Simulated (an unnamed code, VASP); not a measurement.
# Cross-check of GaAs between VASP and the unnamed code

Wanted: the spread between two codes on one cell, functional and k mesh.

Main program and level: unnamed code; plane waves, with VASP 6.6.1 beside it; relaxation of cell and atoms at r2SCAN.

**1. The starting structure**

It takes space group F-43m (No. 216, cubic). Conventional cell: a = 5.654 Å, b = 5.654 Å, c = 5.654 Å, α = 90.00°, β = 90.00°, γ = 90.00°. Nearest to As lie 4 Ga at 2.45 Å. Nearest to Ga lie 4 As at 2.45 Å. Farther neighbours are not listed.

**2. The unnamed code: relaxation of cell and atoms, r2SCAN**

The unnamed code runs on its default PAW (the set named soft_2) files.

The relaxed volume is the usual yardstick between codes: its relative difference is about their pressure difference at one cell divided by the bulk modulus.

File input.yaml:

```yaml
crystal:
  lattice:
    - [0.0, 2.82685, 2.82685]
    - [2.82685, 0.0, 2.82685]
    - [2.82685, 2.82685, 0.0]
  atoms:
    - { symbol: As, position: [0.75, 0.75, 0.75] }
    - { symbol: Ga, position: [0.0, 0.0, 0.0] }
hamiltonian:
  xc: r2scan
  pseudopotentials: { kind: paw }
kpoints:
  mp_grid: { grid: [10, 10, 10] }
scf:
  occupations: { method: gaussian, width: 0.03 }
relax:
  f_tol: 0.01
  max_steps: 60
  cell: { stress_tol: 0.05 }
output:
  forces: true
  stress: true
```

Command:

```console
> dft run input.yaml --threads 4 --pin off --max-ram 9216MiB --backend cpu --events-out ev --progress --plain --runs-dir out
```

Numbers of over 12 decimals in the logs are rounded to 6 here.

What it wrote:

```text
Engine: dft, aarch64-unknown-linux-gnu
Pseudopotentials: kind: paw
Pseudopotential: As, paw, valence charge 15, recommended cutoff 500 eV (meta_gga), As.paw
Pseudopotential: Ga, paw, valence charge 13, recommended cutoff 500 eV (meta_gga), Ga.paw
Functional definition: r2SCAN
  parameter k0 = 0.174
  parameter k1 = 0.065
  parameter a1 = 4.9479
  exchange = r2scan_x(k0 = k0, k1 = k1, a1 = a1)
  correlation = r2scan_c
Crystal: 2 atoms, lattice volume = 45.179 Å³
Basis set: ecut = 500 eV, 1139 PW (Γ), exchange–correlation on 120×120×120 points (64 copies of the dense FFT grid, shifted against one another)
Bands: 18, of which v1, the nominal top of the filled ones, is band 14 counted from 1 (13 counted from 0)
Symmetry: 24 space group operations
Space group: F-43m (ITA 216), of the structure as read, at distance tolerance 3.6e-5 Å
k-points: 47 of 1000 (time reversal used)
Non-local potential: As, projectors of the file, l = 0: 2, l = 1: 2, l = 2: 3, l = 3: 1
Non-local potential: Ga, projectors of the file, l = 0: 2, l = 1: 2, l = 2: 3, l = 3: 1
PAW form: soft (Blöchl's): semilocal exchange-correlation on the pseudo side does not see the compensation charge
PAW frozen core: As, regenerated for the run's functional (the file was generated under x = pbe(κ = 0.804, μ = 0.219515), c = pbe(β = 0.066725))
PAW frozen core: Ga, regenerated for the run's functional (the file was generated under x = pbe(κ = 0.804, μ = 0.219515), c = pbe(β = 0.066725))
PAW one-centre angular grid: As, 590 points (default); XC on 160 Gauss nodes
PAW one-centre angular grid: Ga, 590 points (default); XC on 160 Gauss nodes
Initial density: superposition of atomic densities (neutral atoms: chi_scale 0, normalization atom), corrected by the library's trained network
Initial wavefunctions: pseudopotential atomic-orbital guess
Functional: x = r2scan, c = r2scan; τ floored in thin density (d = 2e-4 eV/Å³)
SCF iter   1: F=—  HF=-8655.747419 eV  |F-HF|=—  |Δ(HF+E_count)|=         —  Δρ=7.91e-3  dr2=1.07e-2  dr2_τ=4.41e-3  ethr=1.77e-3  ⟨swp⟩=5.9  Hψ=4090  notcnv=0
preconditioner: auto → none  [insulator: Δε(μ)=0.949 eV  Ē_g=16.339 eV  σ=0.030 eV  W_gap=1.00  n_scr=14 (ndim 8)  ℏωp=23.4 eV  f_vac=0.090  D(μ)=0.00/eV (n_scr^D=0)  ε∞_Penn≈3.1]
SCF iter   2: F=—  HF=-8655.757038 eV  |F-HF|=—  |Δ(HF+E_count)|=   9.62e-3  Δρ=1.64e-3  dr2=1.40e-3  dr2_τ=3.62e-5  ethr=3.81e-5  ⟨swp⟩=2.1  Hψ=2075  notcnv=0
SCF iter   3: F=—  HF=-8655.756632 eV  |F-HF|=—  |Δ(HF+E_count)|=   4.06e-4  Δρ=1.52e-3  dr2=3.85e-4  dr2_τ=3.24e-6  ethr=5.01e-6  ⟨swp⟩=2.0  Hψ=1456  notcnv=0
SCF iter   4: F=—  HF=-8655.756823 eV  |F-HF|=—  |Δ(HF+E_count)|=   1.91e-4  Δρ=2.81e-4  dr2=2.27e-5  dr2_τ=4.74e-7  ethr=1.37e-6  ⟨swp⟩=3.0  Hψ=1558  notcnv=0
SCF iter   5: F=—  HF=-8655.756812 eV  |F-HF|=—  |Δ(HF+E_count)|=   1.11e-5  Δρ=4.78e-5  dr2=1.29e-6  dr2_τ=1.16e-8  ethr=8.12e-8  ⟨swp⟩=2.0  Hψ=1504  notcnv=0
SCF iter   6: F=-8655.756812 eV  HF=-8655.756812 eV  |F-HF|=1.93e-8  |Δ(HF+E_count)|=   4.32e-7  Δρ=1.26e-5  dr2=7.64e-8  dr2_τ=2.14e-9  ethr=3.57e-10  ⟨swp⟩=3.0  Hψ=3500  notcnv=0
SCF 1 converged in 6 iterations: F = -8655.756812 eV  dr2 = 7.64e-8
  greatest PAW one-centre occupation: 0.999 electrons in one spin orbital (limit 2), on the As atom at site 0 (counted from 0), in its partial waves of l = 2
relax step   1: F+E_penalty+E_count = -8655.75681177 eV  Δ(F+E_penalty+E_count) = +0.000e0 eV  max|allowed force component| = 1.000e-16 eV/Å  Δτ_max = 0.0000 Å  P = +0.509 GPa  Ω = 45.179 Å³  (6 SCF iters, dr2 threshold 1.00e-7 eV, accepted)
[...]
relax step   2: F+E_penalty+E_count = -8655.75723073 eV  Δ(F+E_penalty+E_count) = -4.190e-4 eV  max|allowed force component| = 2.515e-17 eV/Å  Δτ_max = 0.0000 Å  P = +0.068 GPa  Ω = 45.450 Å³  energy of the carried Pulay correction = -6.617e-5 eV  (4 SCF iters, dr2 threshold 2.00e-7 eV, accepted)
[...]
relax step   3: F+E_penalty+E_count = -8655.75722958 eV  Δ(F+E_penalty+E_count) = +1.149e-6 eV  max|allowed force component| = 2.458e-17 eV/Å  Δτ_max = 0.0000 Å  P = +0.001 GPa  Ω = 45.492 Å³  energy of the carried Pulay correction = -7.642e-5 eV  (4 SCF iters, dr2 threshold 1.16e-8 eV, accepted)
[...]
relax step   4: F+E_penalty+E_count = -8655.75730634 eV  Δ(F+E_penalty+E_count) = -7.677e-5 eV  max|allowed force component| = 2.055e-17 eV/Å  Δτ_max = 0.0000 Å  P = +0.002 GPa  Ω = 45.492 Å³  stress off target by 2.32e-3 GPa  SCF on the basis re-selected at this cell (its energy is not comparable with the rows above)  (5 SCF iters)
basis re-selected at this cell: Δ(F+E_penalty+E_count) = -7.677e-5 eV, ΔP = +0.001 GPa vs the last step (what re-selecting the basis moved, of the pressure what is left beyond the Pulay correction that the steps carried, after the strain that the cell walked since its last selection, with what the two solves' SCF thresholds leave and, on support functions, any second-order correction that the steps lacked; it is no m [...]
SCF converged after 5 iterations
Free energy (F): -8655.757306 eV
Harris-Foulkes:  -8655.757306 eV  (|F-HF|=1.82e-12)
Internal energy: -8655.757306 eV  (E = F + TS)
E sigma→0 (E₀):  -8655.757306 eV
Fermi energy:    8.323693 eV
--- Per-component energies (eV) ---
  E_band       = -333.379278
  E_kinetic    = 218.413897
  E_local      = -3929.201324  (includes V_loc(G=0)·N_el)
  E_nonlocal   = -242.907376
  E_hartree    = 1981.127939
  E_xc         = -136.544443
  E_vxc        = -143.827371  (∫ρ·V_xc dr)
  E_paw        = -3852.001196  (= ΣΔE_a)
  E_vpaw       = -205.626823  (= ΣTr[D̂ρ^β])
  E_aug_tail   = -0.000044  (compensation charges beyond the density's cutoff)
  E_vtau       = 7.513873  (kinetic-family band-sum trace: ∫τ·v_τ [+ j·A + Jᵃ·Aᵃ] dr)
  E_ewald      = -2692.534281
  E_core_change = -2.110478  (= ΣΔE_core)
  E_smearing   = -0.000000  (= −TS)
  E_closure    = 0.000000  (closes the sum)
  Σ components = -8655.757306   (vs F -8655.757306, Δ=0.00e0)
--- Forces (eV/Å), atoms counted from 1 ---
  atom   1  As     0.00000000     0.00000000    -0.00000000
  atom   2  Ga    -0.00000000    -0.00000000     0.00000000
  max |Σ_I F_I| component: 3.75e-17 eV/Å
--- Stress (GPa, compression-positive) ---
        0.002320      -0.000000      -0.000000
       -0.000000       0.002320       0.000000
       -0.000000       0.000000       0.002320
  P = ⅓ Tr σ = 0.0023 GPa (0.023 kbar)
--- Relaxed structure (3 steps of the walk, 3 accepted, 1 SCFs on fresh bases) ---
  F+E_penalty+E_count = -8655.75730634 eV   max|allowed force component| = 2.055e-17 eV/Å   (the final SCF, on the basis selected at the relaxed cell)
  cell:  # Å, volume = 45.4917 Å³
    - [0, 2.833352, 2.833352]
    - [2.833352, 0, 2.833352]
    - [2.833352, 2.833352, 0]
  atoms:
    - { symbol: As, position: [0.75, 0.75, 0.75] }
    - { symbol: Ga, position: [0, 0, 0] }
```

Elapsed: 6.5 s, on 4 threads of Arm Neoverse V1, shared host; peak memory 0.51 GiB; 24 s of CPU time.

**3. VASP: relaxation of cell and atoms, r2SCAN**

The same cell, functional, mesh and smearing now go to VASP, with its own data sets and cutoff.

Lines of VASP's logs that name or quote its potential files are left out.

File INCAR:

```
SYSTEM = GaAs
PREC = Accurate
ENCUT = 450
EDIFF = 1E-07
NELM = 100
ISMEAR = 0
SIGMA = 0.03
LREAL = .FALSE.
ALGO = Normal
METAGGA = R2SCAN
LASPH = .TRUE.
NBANDS = 15
LORBIT = 11
LWAVE = .FALSE.
LCHARG = .FALSE.
KPAR = 4
IBRION = 2
NSW = 50
ISIF = 3
EDIFFG = -0.002
```

File POSCAR:

```
GaAs
1.0
    0.0000000000      2.8268500000      2.8268500000
    2.8268500000      0.0000000000      2.8268500000
    2.8268500000      2.8268500000      0.0000000000
As Ga
1 1
Direct
    0.7500000000      0.7500000000      0.7500000000
    0.0000000000      0.0000000000      0.0000000000
```

File KPOINTS:

```
Automatic mesh
0
Gamma
10 10 10
0 0 0
```

Potentials, in the order of the species: As and Ga_d (PBE family, release 64).

Command:

```console
> mpirun -np 4 vasp_std
```

What it wrote:

```text
[banner, memory and clock lines left out]
running    4 mpi-ranks, on    1 nodes
 distrk:  each k-point on    1 cores,    4 groups
 distr:  one band on    1 cores,    1 groups

 POSCAR found type information on POSCAR AsGa
 POSCAR found :  2 types and       2 ions
|                                                                             |
|               ----> ADVICE to this user running VASP <----                  |
|                                                                             |
|     You enforced a specific xc type in the INCAR file but a different       |
|     [... a line on the potential file left out ...]
|     I HOPE YOU KNOW WHAT YOU ARE DOING!                                     |
|                                                                             |

 LDA part: xc-table for (None), standard interpolation
 POSCAR, INCAR and KPOINTS ok, starting setup
 FFT: planning ... GRIDC
 FFT: planning ... GRID_SOFT
 FFT: planning ... GRID
 WAVECAR not read
 entering main loop
       N       E                     dE             d eps       ncg     rms          rms(c)
DAV:   1     0.594350211536E+02    0.59435E+02   -0.87209E+03  1466   0.155E+03
DAV:   2    -0.228775315989E+02   -0.82313E+02   -0.78918E+02  1557   0.305E+02
DAV:   3    -0.290428509579E+02   -0.61653E+01   -0.61425E+01  1746   0.682E+01
DAV:   4    -0.291328670287E+02   -0.90016E-01   -0.90002E-01  1574   0.913E+00
DAV:   5    -0.291342272193E+02   -0.13602E-02   -0.13602E-02  1894   0.102E+00    0.318E+00
DAV:   6    -0.270579151573E+02    0.20763E+01   -0.51553E-01  1690   0.138E+01    0.192E+00
DAV:   7    -0.270508855308E+02    0.70296E-02   -0.17146E-01  1641   0.358E+00    0.867E-01
DAV:   8    -0.270544360545E+02   -0.35505E-02   -0.81798E-03  1712   0.757E-01    0.324E-01
DAV:   9    -0.270548590932E+02   -0.42304E-03   -0.13785E-03  1685   0.427E-01    0.471E-02
DAV:  10    -0.270548693380E+02   -0.10245E-04   -0.12563E-04  1725   0.810E-02    0.229E-02
DAV:  11    -0.270548657025E+02    0.36355E-05   -0.16144E-05  1669   0.292E-02    0.225E-03
DAV:  12    -0.270548650965E+02    0.60597E-06   -0.60231E-07  1803   0.115E-02    0.897E-04
DAV:  13    -0.270548667035E+02   -0.16070E-05   -0.53902E-08  1279   0.218E-03    0.373E-04
DAV:  14    -0.270548670859E+02   -0.38239E-06   -0.17447E-08   999   0.214E-03    0.684E-05
DAV:  15    -0.270548670352E+02    0.50681E-07   -0.24547E-09   908   0.791E-04
   1 F= -.27054867E+02 E0= -.27054867E+02  d E =-.270549E+02
[...]
2 F= -.27055180E+02 E0= -.27055180E+02  d E =-.312713E-03
[...]
3 F= -.27055376E+02 E0= -.27055376E+02  d E =-.508776E-03
 curvature:  -0.32 expect dE=-0.274E-05 dE for cont linesearch -0.274E-05
 ZBRENT: interpolating
 opt :   0.6472  next Energy=   -27.055379 (dE=-0.512E-03)
 bond charge predicted
       N       E                     dE             d eps       ncg     rms          rms(c)
DAV:   1    -0.270554177651E+02   -0.42020E-04   -0.48383E-04  1774   0.418E-01    0.365E-02
DAV:   2    -0.270553844397E+02    0.33325E-04   -0.46187E-05  1753   0.152E-01    0.172E-02
DAV:   3    -0.270553744562E+02    0.99835E-05   -0.87456E-06  1774   0.630E-02    0.354E-03
DAV:   4    -0.270553740123E+02    0.44386E-06   -0.12166E-06  1727   0.170E-02    0.740E-04
DAV:   5    -0.270553742895E+02   -0.27720E-06   -0.42741E-08   810   0.275E-03    0.572E-04
DAV:   6    -0.270553747229E+02   -0.43333E-06   -0.27741E-08   754   0.239E-03    0.131E-04
DAV:   7    -0.270553746650E+02    0.57837E-07   -0.36432E-09   740   0.607E-04
   4 F= -.27055375E+02 E0= -.27055375E+02  d E =-.507630E-03
 curvature:  -0.33 expect dE=-0.810E-08 dE for cont linesearch -0.810E-08
 trial: gam= 0.00000 g(F)=  0.129E-42 g(S)=  0.246E-07 ort =-0.656E-05 (trialstep = 0.929E+00)
 search vector abs. value=  0.247E-07
 reached required accuracy - stopping structural energy minimisation
```

Parts of OUTCAR (step 3):

```text
ion  position               nearest neighbor table
   1  0.750  0.750  0.750-   2 2.45   2 2.45   2 2.45   2 2.45
   2  0.000  0.000  0.000-   1 2.45   1 2.45   1 2.45   1 2.45

  LATTYP: Found a face centered cubic cell.
 ALAT       =     5.6537000000

 Subroutine GETGRP returns: Found 24 space group operations
 (whereof 24 operations were pure point group operations)

The static configuration has the point symmetry T_d .

 Found     47 irreducible k-points:

   k-points           NKPTS =     47   k-points in BZ     NKDIM =     47   number of bands    NBANDS=     15

   dimension x,y,z NGX =    28 NGY =   28 NGZ =   28
   dimension x,y,z NGXF=    56 NGYF=   56 NGZF=   56

   ENCUT  =  450.0 eV  33.07 Ry    5.75 a.u.   6.91  6.91  6.91*2*pi/ulx,y,z

   NELECT =      18.0000    total number of electrons

 k-points in reciprocal lattice and weights: Automatic mesh
   0.00000000  0.00000000  0.00000000       0.001
   0.10000000  0.00000000  0.00000000       0.008
   0.20000000  0.00000000  0.00000000       0.008
   0.30000000  0.00000000  0.00000000       0.008
   0.40000000  0.00000000  0.00000000       0.008
   0.50000000  0.00000000  0.00000000       0.004
   0.10000000  0.10000000  0.00000000       0.006
   0.20000000  0.10000000  0.00000000       0.024
   0.30000000  0.10000000  0.00000000       0.024
[...]
-0.30000000  0.40000000  0.20000000       0.024
  -0.30000000  0.50000000  0.20000000       0.012

 average (electrostatic) potential at core
       1 -54.9810       2 -71.3151

 E-fermi :   3.7997

 k-point     1 :       0.0000    0.0000    0.0000
  band No.  band energies     occupation
    ...
      5     -11.5244      2.00000
      6      -9.5473      2.00000
      7       3.6096      2.00000
      8       3.6097      2.00000
      9       3.6097      2.00000
     10       4.5476      0.00000
     11       7.6491      0.00000
     12       7.6492      0.00000
     13       7.6492      0.00000
     14      11.8335      0.00000
    ...

 k-point     2 :       0.1000    0.0000    0.0000
  band No.  band energies     occupation
    ...
      5     -11.5245      2.00000
      6      -9.4246      2.00000
      7       2.1628      2.00000
      8       3.4486      2.00000
      9       3.4486      2.00000
     10       5.4287      0.00000
     11       7.8910      0.00000
     12       7.8911      0.00000
     13       7.9351      0.00000
     14      12.4784      0.00000
    ...

 k-point     3 :       0.2000    0.0000    0.0000
  band No.  band energies     occupation
    ...
      5     -11.5244      2.00000
      6      -9.0731      2.00000
      7       0.3073      2.00000
      8       3.0981      2.00000
      9       3.0981      2.00000
     10       5.5404      0.00000
     11       8.3678      0.00000
     12       8.3679      0.00000
     13       9.1918      0.00000
     14      13.0816      0.00000
    ...

  Total       -0.0005829     -0.0005829     -0.0005829     -0.0000000     -0.0000000     -0.0000000
  in kB       -0.0205202     -0.0205202     -0.0205202     -0.0000000     -0.0000000     -0.0000000
  external PRESSURE =      -0.0205202 kB  Pullay stress =       0.0000000 kB

  energy-cutoff  :      450.00
  volume of cell :       45.51
      direct lattice vectors                 reciprocal lattice vectors
     0.000000000  2.833714134  2.833714134    -0.176446874  0.176446874  0.176446874
     2.833714134  0.000000000  2.833714134     0.176446874 -0.176446874  0.176446874
     2.833714134  2.833714134  0.000000000     0.176446874  0.176446874 -0.176446874

 POSITION                                       TOTAL-FORCE (eV/Angst)
 -----------------------------------------------------------------------------------
      4.25057      4.25057      4.25057         0.000000      0.000000     -0.000000
      5.66743      2.83371      2.83371        -0.000000     -0.000000      0.000000
 -----------------------------------------------------------------------------------
    total drift:                                0.000013      0.000013      0.000014

  FREE ENERGIE OF THE ION-ELECTRON SYSTEM (eV)
  ---------------------------------------------------
  free  energy   TOTEN  =       -27.0553746650 eV

  energy  without entropy=      -27.0553746650  energy(sigma->0) =      -27.05537467

 reached required accuracy - stopping structural energy minimisation

 total charge
# of ion       s       p       d       tot
------------------------------------------
    1        1.204   1.634   0.032   2.870
    2        0.848   0.788   9.998  11.634
--------------------------------------------------
tot          2.052   2.422  10.029  14.504

[... 3 further parts left out ...]
```

CONTCAR:

```
GaAs
   1.00000000000000
     0.0000000000000000    2.8337141344340937    2.8337141344340941
     2.8337141344340937    0.0000000000000000    2.8337141344340941
     2.8337141344340937    2.8337141344340937    0.0000000000000000
  As              Ga
     1     1
Direct
     0.7500000000000000    0.7500000000000000    0.7500000000000000
     0.0000000000000000    1.0000000000000000    1.0000000000000000
```

**4. Side by side**

Known differences besides the PAW data sets themselves: VASP keeps PBE cores, the unnamed code makes them for the functional; both relaxations stop at a tolerance, which leaves soft axes loose, and VASP keeps its plane-wave basis; the data sets hold 28 valence electrons in the unnamed code (default PAW (the set named soft_2) files) and 18 in VASP; the cutoff is 500 eV in the unnamed code and 450 eV in VASP; the unnamed code adds a Pulay correction to the stress that steers its cell, VASP none. Total energies have different zeros and are not compared.

Both answers:

| quantity | unnamed code | VASP | difference |
| --- | --- | --- | --- |
| volume (Å³) | 45.49 | 45.51 | -0.04 % |
| edge a after relaxation, in the typed setting (Å) | 4.007 | 4.008 | -0.01 % |

The walks stopped with 0.00 GPa left in the unnamed code and 0.00 GPa in VASP; each walk ends within a tolerance, so the volume difference is uncertain by about these residues over the bulk modulus, most in soft cells.

**5. Summary of results**

| Property | Result |
| --- | --- |
| difference in volume (relaxation of cell and atoms, r2SCAN) | -0.038 % |

The difference in volume is -0.038 % (relaxation of cell and atoms, r2SCAN), within the 1.2 % picked in this series as the mark of a large difference, as far as the stopping tolerances let one tell. How closely two codes agree says nothing of how well the functional describes the real material.

[Lines on the potential files, build, host, timing and source positions are cut from VASP's logs without a mark.]

[Logs are printed without paths, hosts, clocks, repeated set-up lines and the standing remarks that a program may print on its own settings, such as how far it seeks lower states.]

[Hosts, paths, dates, database ids (printed as entryN), source tags and the programs' standing remarks are cut or masked in the printed files.]
